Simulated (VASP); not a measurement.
# Cs2Se: band edges, masses and strain, part 2 of 11

The runs below take Cs2Se at its given cell and follow the band edges through several levels. The start is a computed cell from the Materials Project.

VASP 6.6.1, plane waves and PAW; the level of theory is named at each step.

So far: Starting point; Relaxation of the atoms.

## (3) Bands on a dense mesh

Level of this step: LDA; plane waves and PAW (Cs_sv, Se) (VASP).

A dense even mesh and a path are solved together, since either alone can miss a band edge.

Contents of INCAR:

```
SYSTEM = Cs2Se
PREC = Accurate
ENCUT = 400
EDIFF = 1E-06
NELM = 100
ISMEAR = 0
SIGMA = 0.02
LREAL = .FALSE.
ALGO = Normal
GGA = CA
NBANDS = 25
LORBIT = 11
LWAVE = .FALSE.
LCHARG = .FALSE.
KPAR = 4
ISIF = 2
```

Contents of POSCAR:

```
Cs2Se
1.0
    5.5050069140      0.0000000000      0.0000000000
   -2.7525034570      4.7674758360      0.0000000000
    0.0000000000      0.0000000000      6.6264140000
Cs Se
2 1
Direct
    0.6666666670      0.3333333330      0.7857068537
    0.3333333330      0.6666666670      0.2142931463
    0.0000000000      0.0000000000      0.0000000000
```

Contents of KPOINTS:

```
Automatic mesh
0
Gamma
8 8 6
0 0 0
```

Contents of KPOINTS_OPT:

```
Line mode
24
Line-mode
Reciprocal
  0.00000000   0.00000000   0.00000000 GAMMA
  0.50000000   0.00000000   0.00000000 M

  0.50000000   0.00000000   0.00000000 M
  0.33333333   0.33333333   0.00000000 K

  0.33333333   0.33333333   0.00000000 K
  0.00000000   0.00000000   0.00000000 GAMMA

  0.00000000   0.00000000   0.00000000 GAMMA
  0.00000000   0.00000000   0.50000000 A

  0.00000000   0.00000000   0.50000000 A
  0.50000000   0.00000000   0.50000000 L

  0.50000000   0.00000000   0.50000000 L
  0.33333333   0.33333333   0.50000000 H

  0.33333333   0.33333333   0.50000000 H
  0.00000000   0.00000000   0.50000000 A

  0.50000000   0.00000000   0.50000000 L
  0.50000000   0.00000000   0.00000000 M

  0.33333333   0.33333333   0.00000000 K
  0.33333333   0.33333333   0.50000000 H
```

PAW data sets: Cs_sv and Se (LDA family, release 64).

Started as:

```sh
> mpirun -np 4 vasp_std
```

The log of the run:

```text
[... set-up lines as in an earlier step ...]
 entering main loop
       N       E                     dE             d eps       ncg     rms          rms(c)
DAV:   1     0.129153093194E+03    0.12915E+03   -0.75989E+03  2500   0.613E+02
DAV:   2     0.223120070151E+01   -0.12692E+03   -0.12110E+03  3249   0.134E+02
DAV:   3    -0.108543890512E+02   -0.13086E+02   -0.13038E+02  3263   0.453E+01
DAV:   4    -0.110255235895E+02   -0.17113E+00   -0.17109E+00  2952   0.611E+00
DAV:   5    -0.110269497876E+02   -0.14262E-02   -0.14261E-02  3370   0.561E-01    0.376E+00
DAV:   6    -0.939102318803E+01    0.16359E+01   -0.24649E+00  2741   0.424E+00    0.189E+00
DAV:   7    -0.912964929650E+01    0.26137E+00   -0.11123E+00  3095   0.276E+00    0.119E+00
DAV:   8    -0.911601044790E+01    0.13639E-01   -0.23000E-01  2982   0.138E+00    0.495E-01
DAV:   9    -0.910707966641E+01    0.89308E-02   -0.28877E-01  2887   0.141E+00    0.503E-01
DAV:  10    -0.909764347138E+01    0.94362E-02   -0.25112E-02  2707   0.504E-01    0.237E-01
DAV:  11    -0.909473963447E+01    0.29038E-02   -0.34261E-02  2877   0.448E-01    0.890E-02
DAV:  12    -0.909422894845E+01    0.51069E-03   -0.50855E-03  2733   0.233E-01    0.434E-02
DAV:  13    -0.909423251379E+01   -0.35653E-05   -0.16601E-04  3057   0.433E-02    0.144E-02
DAV:  14    -0.909423127544E+01    0.12383E-05   -0.64882E-06  3019   0.105E-02    0.635E-03
DAV:  15    -0.909423029105E+01    0.98440E-06   -0.89130E-06  3101   0.767E-03
   1 F= -.90942303E+01 E0= -.90942303E+01  d E =-.147750E-26
 Start KPOINTS_OPT (optional k-point list driver)
k-point batch [1-50\216]
       N       E                     dE             ncg
DAV:   1    -0.370427522764E+04   -0.21642E+05     2500
DAV:   2    -0.976978636313E+04   -0.60655E+04     3135
DAV:   3    -0.104071033132E+05   -0.63732E+03     3294
DAV:   4    -0.104156084966E+05   -0.85052E+01     2983
DAV:   5    -0.104156815675E+05   -0.73071E-01     3248
DAV:   6    -0.104156824713E+05   -0.90382E-03     3103
DAV:   7    -0.104156824854E+05   -0.14054E-04     3235
DAV:   8    -0.104156824856E+05   -0.19656E-06     2454
[...]
k-point batch [201-216\216]
       N       E                     dE             ncg
DAV:   1     0.154695297179E+05   -0.98839E+04      800
DAV:   2     0.135838185536E+05   -0.18857E+04      990
DAV:   3     0.133963191204E+05   -0.18750E+03     1047
DAV:   4     0.133939172031E+05   -0.24019E+01      928
DAV:   5     0.133938961215E+05   -0.21082E-01     1070
DAV:   6     0.133938958395E+05   -0.28201E-03     1014
DAV:   7     0.133938958348E+05   -0.46989E-05     1062
DAV:   8     0.133938958347E+05   -0.79088E-07      773
```

Run time: 1.8 min. Hardware: 4 MPI ranks of Intel Xeon Platinum 8488C (Sapphire Rapids), shared host; peak memory 1.4 GiB; 6.8 min of CPU time.

From OUTCAR (step 3):

```text
The static configuration has the point symmetry D_3d.

 Found     50 irreducible k-points:

   k-points           NKPTS =     50   k-points in BZ     NKDIM =     50   number of bands    NBANDS=     25

   NELECT =      24.0000    total number of electrons

 E-fermi :   0.1298

 k-point     1 :       0.0000    0.0000    0.0000
  band No.  band energies     occupation
    ...
      8      -8.1675      2.00000
      9      -8.1675      2.00000
     10      -0.5943      2.00000
     11      -0.4534      2.00000
     12      -0.4534      2.00000
     13       1.0526      0.00000
     14       3.7207      0.00000
     15       4.2145      0.00000
     16       4.2145      0.00000
     17       4.8737      0.00000
    ...

 k-point     2 :       0.1250   -0.0000    0.0000
  band No.  band energies     occupation
    ...
      8      -8.1538      2.00000
      9      -8.1085      2.00000
     10      -0.5634      2.00000
     11      -0.4996      2.00000
     12      -0.4124      2.00000
     13       1.3308      0.00000
     14       3.3454      0.00000
     15       4.1482      0.00000
     16       4.1996      0.00000
     17       4.8734      0.00000
    ...

  Total       -0.8798069     -0.8798069     -0.3573006      0.0000000     -0.0000000      0.0000000
  in kB       -8.1053732     -8.1053732     -3.2916937      0.0000000     -0.0000000      0.0000000
  external PRESSURE =      -6.5008134 kB  Pullay stress =       0.0000000 kB

 POSITION                                       TOTAL-FORCE (eV/Angst)
 -----------------------------------------------------------------------------------
      2.75250      1.58916      5.20642         0.000000     -0.000000     -0.002988
     -0.00000      3.17832      1.42000        -0.000000      0.000000      0.002988
      0.00000      0.00000      0.00000        -0.000000      0.000000      0.000000
 -----------------------------------------------------------------------------------
    total drift:                                0.000000     -0.000000     -0.000000

  FREE ENERGIE OF THE ION-ELECTRON SYSTEM (eV)
  ---------------------------------------------------
  free  energy   TOTEN  =        -9.0942302910 eV

  energy  without entropy=       -9.0942302910  energy(sigma->0) =       -9.09423029

 total charge
# of ion       s       p       d       tot
------------------------------------------
    1        1.844   4.662   0.052   6.559
    2        1.844   4.662   0.052   6.559
    3        1.447   2.377   0.002   3.825
--------------------------------------------------
tot          5.136  11.702   0.107  16.944

[... 5 parts as in an earlier step ...]

[... 7 further parts left out ...]
```

Numbers from this step:

| Item | Value |
| --- | --- |
| electronic steps | 15 |
| bands | 25 |
| irreducible k points | 50 |
| Fermi energy | 0.1298 eV |
| pressure | -0.6501 GPa |
| least gap on mesh and path | 1.067 eV |
| least direct gap on mesh and path | 1.506 eV |

The electronic bands at the labelled points (eV, zero at the valence-band top; v1 is the highest filled band, c1 the lowest empty one):

| point | v4 | v3 | v2 | v1 | c1 | c2 | c3 | c4 |
| --- | --- | --- | --- | --- | --- | --- | --- | --- |
| Γ | -8.15 | -0.58 | -0.44 | -0.44 | 1.07 | 3.74 | 4.23 | 4.23 |
| 0.52 of the way | -8.02 | -0.64 | -0.29 | -0.28 | 1.96 | 2.93 | 3.59 | 4.20 |
| M | -8.01 | -0.61 | -0.16 | 0.00 | 2.58 | 2.79 | 2.87 | 4.36 |
| 0.52 of the way | -8.02 | -0.48 | -0.19 | -0.02 | 2.58 | 2.68 | 2.82 | 4.48 |
| K | -8.03 | -0.27 | -0.27 | -0.06 | 2.60 | 2.60 | 2.72 | 4.91 |
| 0.48 of the way | -8.01 | -0.57 | -0.38 | -0.16 | 2.12 | 2.86 | 3.35 | 4.35 |
| Γ | -8.15 | -0.58 | -0.44 | -0.44 | 1.07 | 3.74 | 4.23 | 4.23 |
| 0.48 of the way | -8.17 | -0.68 | -0.46 | -0.46 | 1.55 | 3.85 | 3.94 | 3.94 |
| A | -8.19 | -0.77 | -0.47 | -0.47 | 2.64 | 3.08 | 3.70 | 3.70 |
| 0.48 of the way | -8.06 | -0.64 | -0.36 | -0.32 | 2.60 | 3.35 | 3.89 | 4.02 |
| L | -7.93 | -0.63 | -0.14 | -0.06 | 2.75 | 3.21 | 3.73 | 4.48 |
| 0.52 of the way | -7.95 | -0.50 | -0.22 | -0.11 | 2.96 | 3.27 | 3.86 | 3.89 |
| H | -7.97 | -0.31 | -0.31 | -0.19 | 3.24 | 3.24 | 3.70 | 4.26 |
| 0.52 of the way | -8.04 | -0.56 | -0.44 | -0.23 | 2.64 | 3.39 | 3.79 | 4.05 |
| A | -8.19 | -0.77 | -0.47 | -0.47 | 2.64 | 3.08 | 3.70 | 3.70 |
| jump to L | -7.93 | -0.63 | -0.14 | -0.06 | 2.75 | 3.21 | 3.73 | 4.48 |
| 0.52 of the way | -7.98 | -0.62 | -0.16 | -0.03 | 2.72 | 2.89 | 3.20 | 4.42 |
| M | -8.01 | -0.61 | -0.16 | 0.00 | 2.58 | 2.79 | 2.87 | 4.36 |
| jump to K | -8.03 | -0.27 | -0.27 | -0.06 | 2.60 | 2.60 | 2.72 | 4.91 |
| 0.52 of the way | -7.99 | -0.29 | -0.29 | -0.13 | 2.87 | 2.87 | 3.13 | 4.63 |
| H | -7.97 | -0.31 | -0.31 | -0.19 | 3.24 | 3.24 | 3.70 | 4.26 |

Of the projections kept (Cs, Se), the largest for each band there; the rest of the weight can lie on other orbitals:

| point | v4 | v3 | v2 | v1 | c1 | c2 | c3 | c4 |
| --- | --- | --- | --- | --- | --- | --- | --- | --- |
| Γ | Cs 1.00 | Se 0.93 | Se 0.88 | Se 0.88 | Cs 0.69 | Se 0.53 | Cs 0.94 | Cs 0.94 |
| M | Cs 0.87 | Se 0.88 | Se 0.86 | Se 0.89 | Cs 0.97 | Cs 0.60 | Cs 0.91 | Cs 0.92 |
| K | Cs 0.85 | Se 0.85 | Se 0.85 | Se 0.92 | Cs 0.87 | Cs 0.87 | Cs 0.95 | Cs 0.97 |
| Γ | Cs 1.00 | Se 0.93 | Se 0.88 | Se 0.88 | Cs 0.69 | Se 0.53 | Cs 0.94 | Cs 0.94 |
| A | Cs 1.00 | Se 0.91 | Se 0.89 | Se 0.89 | Se 0.54 | Cs 0.63 | Cs 0.94 | Cs 0.94 |
| L | Cs 0.90 | Se 0.89 | Se 0.86 | Se 0.87 | Cs 0.93 | Cs 0.74 | Cs 0.95 | Cs 0.51 |

At this level the gap is 1.07 eV.

The path shows an indirect gap of 1.07 eV (valence top at M, conduction bottom at Γ). The least direct gap is 1.51 eV.

## (4) Effective masses

Masses follow from the curvature at each edge; two step lengths test the parabola and the numerical noise.

Contents of INCAR:

```
SYSTEM = Cs2Se
PREC = Accurate
ENCUT = 400
EDIFF = 1E-08
NELM = 100
ISMEAR = 0
SIGMA = 0.02
LREAL = .FALSE.
ALGO = Normal
GGA = CA
NBANDS = 18
LORBIT = 11
LWAVE = .FALSE.
LCHARG = .FALSE.
KPAR = 4
```

POSCAR is that of step 3.

Contents of KPOINTS:

```
Automatic mesh
0
Gamma
6 6 4
0 0 0
```

Contents of KPOINTS_OPT:

```
points round the band edges
26
Reciprocal
  0.5000000000  -0.0000000000   0.0000000000 1
  0.0000000000   0.0000000000   0.0000000000 1
  0.4929908075   0.0035045962   0.0000000000 1
  0.5070091925  -0.0035045962   0.0000000000 1
  0.5000000000  -0.0060701388   0.0000000000 1
  0.5000000000   0.0060701388   0.0000000000 1
  0.5000000000   0.0000000000  -0.0084370123 1
  0.5000000000   0.0000000000   0.0084370123 1
  0.4737155281   0.0131422359   0.0000000000 1
  0.5262844719  -0.0131422359   0.0000000000 1
  0.5000000000  -0.0227630204   0.0000000000 1
  0.5000000000   0.0227630204   0.0000000000 1
  0.5000000000   0.0000000000  -0.0316387963 1
  0.5000000000   0.0000000000   0.0316387963 1
 -0.0070091925   0.0035045962   0.0000000000 1
  0.0070091925  -0.0035045962   0.0000000000 1
  0.0000000000  -0.0060701388   0.0000000000 1
  0.0000000000   0.0060701388   0.0000000000 1
  0.0000000000   0.0000000000  -0.0084370123 1
  0.0000000000   0.0000000000   0.0084370123 1
 -0.0262844719   0.0131422359   0.0000000000 1
  0.0262844719  -0.0131422359   0.0000000000 1
  0.0000000000  -0.0227630204   0.0000000000 1
  0.0000000000   0.0227630204   0.0000000000 1
  0.0000000000   0.0000000000  -0.0316387963 1
  0.0000000000   0.0000000000   0.0316387963 1
```

Started as:

```sh
> mpirun -np 4 vasp_std
```

The log of the run:

```text
[... set-up lines as in an earlier step ...]
 entering main loop
       N       E                     dE             d eps       ncg     rms          rms(c)
DAV:   1     0.137833533462E+03    0.13783E+03   -0.78410E+03   864   0.852E+02
DAV:   2     0.298208964133E+01   -0.13485E+03   -0.13134E+03  1126   0.169E+02
DAV:   3    -0.108364823038E+02   -0.13819E+02   -0.13802E+02   948   0.603E+01
DAV:   4    -0.110255048950E+02   -0.18902E+00   -0.18898E+00  1248   0.865E+00
DAV:   5    -0.110269372658E+02   -0.14324E-02   -0.14323E-02  1088   0.685E-01    0.376E+00
DAV:   6    -0.939338502551E+01    0.16336E+01   -0.38101E+00   922   0.589E+00    0.196E+00
DAV:   7    -0.912734446578E+01    0.26604E+00   -0.14291E+00  1112   0.375E+00    0.115E+00
DAV:   8    -0.910831630881E+01    0.19028E-01   -0.20762E-01   974   0.165E+00    0.391E-01
DAV:   9    -0.910257926459E+01    0.57370E-02   -0.28935E-01  1010   0.169E+00    0.448E-01
DAV:  10    -0.909448409260E+01    0.80952E-02   -0.30473E-02   938   0.674E-01    0.143E-01
DAV:  11    -0.909454008338E+01   -0.55991E-04   -0.19423E-02   962   0.376E-01    0.737E-02
DAV:  12    -0.909417831929E+01    0.36176E-03   -0.32115E-03   944   0.202E-01    0.119E-02
DAV:  13    -0.909419938864E+01   -0.21069E-04   -0.18840E-04  1092   0.564E-02    0.968E-03
DAV:  14    -0.909419932337E+01    0.65271E-07   -0.33117E-06  1106   0.925E-03    0.442E-03
DAV:  15    -0.909419816254E+01    0.11608E-05   -0.56668E-06   966   0.779E-03    0.125E-03
DAV:  16    -0.909419819113E+01   -0.28591E-07   -0.95077E-07   972   0.407E-03    0.823E-04
DAV:  17    -0.909419817858E+01    0.12551E-07   -0.92583E-08  1032   0.112E-03    0.567E-04
DAV:  18    -0.909419818020E+01   -0.16244E-08   -0.64307E-09   738   0.402E-04
   1 F= -.90941982E+01 E0= -.90941982E+01  d E =-.104604E-18
 Start KPOINTS_OPT (optional k-point list driver)
k-point batch [1-24\26]
       N       E                     dE             ncg
DAV:   1    -0.151910125350E+04   -0.77361E+04      864
DAV:   2    -0.464057076201E+04   -0.31215E+04     1078
DAV:   3    -0.499901372752E+04   -0.35844E+03      958
DAV:   4    -0.500501229737E+04   -0.59986E+01     1288
DAV:   5    -0.500504606730E+04   -0.33770E-01     1076
DAV:   6    -0.500504645600E+04   -0.38871E-03     1216
DAV:   7    -0.500504646160E+04   -0.55975E-05     1130
DAV:   8    -0.500504646169E+04   -0.92066E-07     1184
DAV:   9    -0.500504646170E+04   -0.15352E-08      962
k-point batch [25-26\26]
       N       E                     dE             ncg
DAV:   1     0.578482621464E+04   -0.28991E+03       72
DAV:   2     0.550721838785E+04   -0.27761E+03       92
DAV:   3     0.547603442194E+04   -0.31184E+02       78
DAV:   4     0.547552554043E+04   -0.50888E+00      112
DAV:   5     0.547552238011E+04   -0.31603E-02       88
DAV:   6     0.547552233904E+04   -0.41075E-04      104
DAV:   7     0.547552233843E+04   -0.61374E-06       96
DAV:   8     0.547552233842E+04   -0.10278E-07      104
DAV:   9     0.547552233842E+04   -0.16371E-09       72
```

It took 26 s on 4 MPI ranks; peak memory 0.94 GiB; 84 s of CPU time.

OUTCAR, selected parts (step 4):

```text
The static configuration has the point symmetry D_3d.

 Found     24 irreducible k-points:

   NELECT =      24.0000    total number of electrons

 E-fermi :   0.1034

 k-point     1 :       0.0000    0.0000    0.0000
  band No.  band energies     occupation
    ...
      8      -8.1674      2.00000
      9      -8.1674      2.00000
     10      -0.5948      2.00000
     11      -0.4538      2.00000
     12      -0.4538      2.00000
     13       1.0525      0.00000
     14       3.7204      0.00000
     15       4.2145      0.00000
     16       4.2145      0.00000
     17       4.8737      0.00000
    ...

 k-point     2 :       0.1667    0.0000    0.0000
  band No.  band energies     occupation
    ...
      8      -8.1458      2.00000
      9      -8.0816      2.00000
     10      -0.5984      2.00000
     11      -0.4528      2.00000
     12      -0.3840      2.00000
     13       1.5072      0.00000
     14       3.1901      0.00000
     15       3.9874      0.00000
     16       4.1880      0.00000
     17       4.9140      0.00000
    ...

  Total       -0.8768832     -0.8768832     -0.3531175      0.0000000      0.0000000     -0.0000000
  in kB       -8.0784381     -8.0784381     -3.2531562      0.0000000      0.0000000     -0.0000000
  external PRESSURE =      -6.4700108 kB  Pullay stress =       0.0000000 kB

 POSITION                                       TOTAL-FORCE (eV/Angst)
 -----------------------------------------------------------------------------------
      2.75250      1.58916      5.20642        -0.000000      0.000000     -0.003101
     -0.00000      3.17832      1.42000         0.000000     -0.000000      0.003101
      0.00000      0.00000      0.00000        -0.000000      0.000000      0.000000
 -----------------------------------------------------------------------------------
    total drift:                                0.000000     -0.000000     -0.000000

  FREE ENERGIE OF THE ION-ELECTRON SYSTEM (eV)
  ---------------------------------------------------
  free  energy   TOTEN  =        -9.0941981802 eV

  energy  without entropy=       -9.0941981802  energy(sigma->0) =       -9.09419818

 total charge
# of ion       s       p       d       tot
------------------------------------------
    1        1.844   4.662   0.052   6.559
    2        1.844   4.662   0.052   6.559
    3        1.447   2.377   0.002   3.826
--------------------------------------------------
tot          5.136  11.702   0.107  16.944

[... 8 parts as in an earlier step ...]

[... 5 further parts left out ...]
```

This step gave:

| Item | Value |
| --- | --- |
| electronic steps | 18 |
| bands | 18 |
| irreducible k points | 24 |
| Fermi energy | 0.1034 eV |
| pressure | -0.6470 GPa |

Central differences; holes have negative curvature. Effective masses along the Cartesian axes:

| edge | band from the gap | direction | step (Å⁻¹) | mass (electron masses) |
| --- | --- | --- | --- | --- |
| VBM | -1 | x | 0.008 | -1.307 |
| VBM | -1 | y | 0.008 | -2.73 |
| VBM | -1 | z | 0.008 | -4.261 |
| VBM | -1 | x | 0.03 | -1.312 |
| VBM | -1 | y | 0.03 | -2.753 |
| VBM | -1 | z | 0.03 | -4.156 |
| CBM | 1 | x | 0.008 | 0.3255 |
| CBM | 1 | y | 0.008 | 0.3255 |
| CBM | 1 | z | 0.008 | 0.3741 |
| CBM | 1 | x | 0.03 | 0.3272 |
| CBM | 1 | y | 0.03 | 0.3272 |
| CBM | 1 | z | 0.03 | 0.3749 |

The run ends at a pressure of -0.65 GPa, with forces up to 0.0031 eV/Å.

[end of part 2 of 11]

[Lines on the potential files, build, host, timing and source positions are cut from VASP's logs without a mark.]

[Logs are printed without paths, hosts, clocks, repeated set-up lines and the standing remarks that a program may print on its own settings, such as how far it seeks lower states.]

[Hosts, paths, dates, database ids (printed as entryN), source tags and the programs' standing remarks are cut or masked in the printed files.]

[In band tables of VASP the shares of atoms and orbitals are scaled to a sum of 1 inside the atoms' spheres.]
